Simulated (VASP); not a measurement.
# How U changes RbMnBr3, part 4 of 4

What does DFT+U do to RbMnBr3? The start is a cell from a database of measured crystal structures.

VASP 6.6.1, plane waves and PAW; the level of theory is named at each step.

Still holding for the runs below: The magnetic state follows from one typed start and may not be the lowest.

So far, largest spin moment in the PAW sphere (μB): step 2 (series over U, start order fm, U 0, PBEsol) 4.36; step 3 (series over U, start order AFM, U 0, PBEsol) 4.33; step 7 (series over U, start order AFM, U 3, PBEsol, DFT+U) 4.52; step 8 (series over U, start order fm, U 4, PBEsol, DFT+U) 4.58; step 10 (series over U, start order fm, U 4 (run 2), PBEsol, DFT+U) 4.54.

## (11) Series over U, start order AFM, U 4 (run 2)

This step: PBEsol, DFT+U (Mn d 4 eV), spin-polarised from an antiferromagnetic start; plane waves and PAW (Rb_pv, Br, Mn) (VASP 6.6.1).

INCAR

```
SYSTEM = RbMnBr3
PREC = Normal
ENCUT = 350
EDIFF = 1E-06
NELM = 150
ISMEAR = 0
SIGMA = 0.05
LREAL = .FALSE.
ALGO = Normal
GGA = PS
NBANDS = 45
ISPIN = 2
MAGMOM = 0 0 0 0 0 0 0 0 4 -4
LDAU = .TRUE.
LDAUTYPE = 1
LDAUL = -1 -1 2
LDAUU = 0 0 4
LDAUJ = 0 0 0.9
LDAUPRINT = 1
LASPH = .TRUE.
LMAXMIX = 4
LORBIT = 11
LWAVE = .FALSE.
LCHARG = .FALSE.
KPAR = 2
AMIX = 0.2
BMIX = 1E-04
AMIX_MAG = 0.8
BMIX_MAG = 1E-04
NEDOS = 1200
```

POSCAR

```
RbMnBr3
1.0
    7.5600000000      0.0000000000      0.0000000000
   -3.7800000000      6.5471520526      0.0000000000
    0.0000000000      0.0000000000      6.3500000000
Rb Br Mn
2 6 2
Direct
    0.6666666667      0.3333333333      0.2500000000
    0.3333333333      0.6666666667      0.7500000000
    0.3299999999      0.1650000000      0.7500000000
    0.1650000000      0.8350000000      0.2500000000
    0.8350000000      0.6700000001      0.7500000000
    0.6700000001      0.8350000000      0.2500000000
    0.8350000000      0.1650000000      0.7500000000
    0.1650000000      0.3299999999      0.2500000000
    0.0000000000      0.0000000000      0.5000000000
    0.0000000000      0.0000000000      0.0000000000
```

KPOINTS

```
Automatic mesh
0
Gamma
3 3 3
0 0 0
```

The projector-augmented-wave data sets are Rb_pv, Br and Mn (PBE family, release 64).

Run with:

```sh
$ mpirun -np 2 vasp_std
```

What it wrote:

```text
[... set-up lines as in an earlier step ...]
 entering main loop
       N       E                     dE             d eps       ncg     rms          rms(c)
DAV:   1     0.519273569189E+03    0.51927E+03   -0.21603E+04  1080   0.992E+02
DAV:   2     0.465145935798E+02   -0.47276E+03   -0.45707E+03  1136   0.285E+02
DAV:   3    -0.381443435318E+02   -0.84659E+02   -0.83451E+02  1512   0.116E+02
DAV:   4    -0.431044437500E+02   -0.49601E+01   -0.49407E+01  1528   0.360E+01
[...]
DAV:  14    -0.422574834900E+02   -0.19849E-04   -0.57155E-05  1592   0.474E-02    0.487E-02
DAV:  15    -0.422574900368E+02   -0.65468E-05   -0.10421E-05  1240   0.146E-02    0.144E-02
DAV:  16    -0.422574899202E+02    0.11663E-06   -0.25542E-06   992   0.838E-03
   1 F= -.42257490E+02 E0= -.42257490E+02  d E =-.361106E-11  mag=    -0.0000
```

The job ended after 24 s (2 MPI ranks of Intel Xeon 6975P-C (Granite Rapids), shared host; peak memory 0.52 GiB).

OUTCAR, selected parts (step 11):

```text
  Total       -1.6841613     -1.6841613     -0.3878797      0.0000000     -0.0000000      0.0000000
  in kB       -8.5851190     -8.5851190     -1.9772414      0.0000000     -0.0000000      0.0000000
  external PRESSURE =      -6.3824931 kB  Pullay stress =       0.0000000 kB

 POSITION                                       TOTAL-FORCE (eV/Angst)
 -----------------------------------------------------------------------------------
      3.78000      2.18238      1.58750        -0.000000     -0.000000      0.000000
     -0.00000      4.36477      4.76250        -0.000000      0.000000      0.000000
      1.87110      1.08028      4.76250        -0.093750     -0.054127      0.000000
     -1.90890      5.46687      1.58750        -0.093750      0.054127     -0.000000
      3.78000      4.38659      4.76250        -0.000000      0.108253     -0.000000
      1.90890      5.46687      1.58750         0.093750      0.054127      0.000000
      5.68890      1.08028      4.76250         0.093750     -0.054127      0.000000
      0.00000      2.16056      1.58750        -0.000000     -0.108253      0.000000
      0.00000      0.00000      3.17500        -0.000000      0.000000      0.000000
      0.00000      0.00000      0.00000        -0.000000      0.000000      0.000000
 -----------------------------------------------------------------------------------
    total drift:                               -0.000001      0.000000     -0.000000

  FREE ENERGIE OF THE ION-ELECTRON SYSTEM (eV)
  ---------------------------------------------------
  free  energy   TOTEN  =       -42.2574899202 eV

  energy  without entropy=      -42.2574899202  energy(sigma->0) =      -42.25748992

 magnetization (x)
# of ion       s       p       d       tot
------------------------------------------
    1        0.000   0.000   0.000   0.000
    2        0.000   0.000   0.000   0.000
    3        0.000   0.000   0.000   0.000
    4        0.000   0.000   0.000   0.000
    5        0.000   0.000   0.000   0.000
    6        0.000   0.000   0.000   0.000
    7        0.000   0.000   0.000   0.000
    8        0.000   0.000   0.000   0.000
    9        0.033   0.026   4.468   4.527
   10       -0.033  -0.026  -4.468  -4.527
--------------------------------------------------
tot          0.000  -0.000   0.000  -0.000

[... 2 parts as in an earlier step ...]

[... 1 further part left out ...]
[key lines of the parts left out:]
E-fermi :  -0.2930
```

Energy at zero smearing: -42.25749 eV.

The run ends at a pressure of -0.64 GPa, with forces up to 0.11 eV/Å.

## (12) Summary

This step: DFT+U series, PBEsol; plane waves and PAW (VASP 6.6.1).

Derived from the runs above.

Energies at different U are not comparable. U series, by row:

| U (eV) | J (eV) | LDAUTYPE | start | energy (eV/atom) | mean moment (μB) | gap on the mesh (eV) | pressure (GPa) |
| --- | --- | --- | --- | --- | --- | --- | --- |
| 0 | 0 | - | fm | -4.388 | 4.363 | 0.8681 | -1.05 |
| 0 | 0 | - | afm | -4.401 | 4.328 | 1.956 | -1.36 |
| 1 | 0 | 2 | fm | -4.328 | 4.424 | 1.39 | -0.8469 |
| 1 | 0 | 2 | afm | -4.339 | 4.401 | 2.481 | -1.096 |
| 3 | 0 | 2 | fm | -4.223 | 4.533 | 2.325 | -0.4934 |
| 3 | 0 | 2 | afm | -4.231 | 4.523 | 3.312 | -0.6548 |
| 4 | 0 | 2 | fm | -4.178 | 4.581 | 2.74 | -0.3443 |
| 4 | 0 | 2 | afm | -4.184 | 4.574 | 3.47 | -0.4798 |
| 4 | 0.9 | 1 | fm | -4.219 | 4.537 | 2.372 | -0.4801 |
| 4 | 0.9 | 1 | afm | -4.226 | 4.527 | 3.329 | -0.6382 |

## (13) Outcome

* U = 0 eV, J = 0 eV, fm start: mean size of the moments 4.36 μB
* U = 0 eV, J = 0 eV, afm start: mean size of the moments 4.33 μB
* U = 1 eV, J = 0 eV, fm start: mean size of the moments 4.42 μB
* U = 1 eV, J = 0 eV, afm start: mean size of the moments 4.40 μB
* U = 3 eV, J = 0 eV, fm start: mean size of the moments 4.53 μB
* U = 3 eV, J = 0 eV, afm start: mean size of the moments 4.52 μB
* U = 4 eV, J = 0 eV, fm start: mean size of the moments 4.58 μB
* U = 4 eV, J = 0 eV, afm start: mean size of the moments 4.57 μB
* U = 4 eV, J = 0.9 eV, fm start: mean size of the moments 4.54 μB
* U = 4 eV, J = 0.9 eV, afm start: mean size of the moments 4.53 μB

What this shows: For the ferromagnetic start without J, from U = 0 to 4 eV the mean moment goes from 4.36 to 4.58 μB, the gap on the mesh from 0.87 to 2.74 eV, and the pressure goes from -1.1 to -0.3 GPa. A jump between neighbouring rows can also mean that the runs ended in different spin or orbital states. U acts inside the PAW spheres, so the same number means something else in a code with other projectors.

[Lines on the potential files, build, host, timing and source positions are cut from VASP's logs without a mark.]

[Logs are printed without paths, hosts, clocks, repeated set-up lines and the standing remarks that a program may print on its own settings, such as how far it seeks lower states.]

[Hosts, paths, dates, database ids (printed as entryN), source tags and the programs' standing remarks are cut or masked in the printed files.]

[Runs that stopped without an error message from VASP are left out.]

[In band tables of VASP the shares of atoms and orbitals are scaled to a sum of 1 inside the atoms' spheres.]
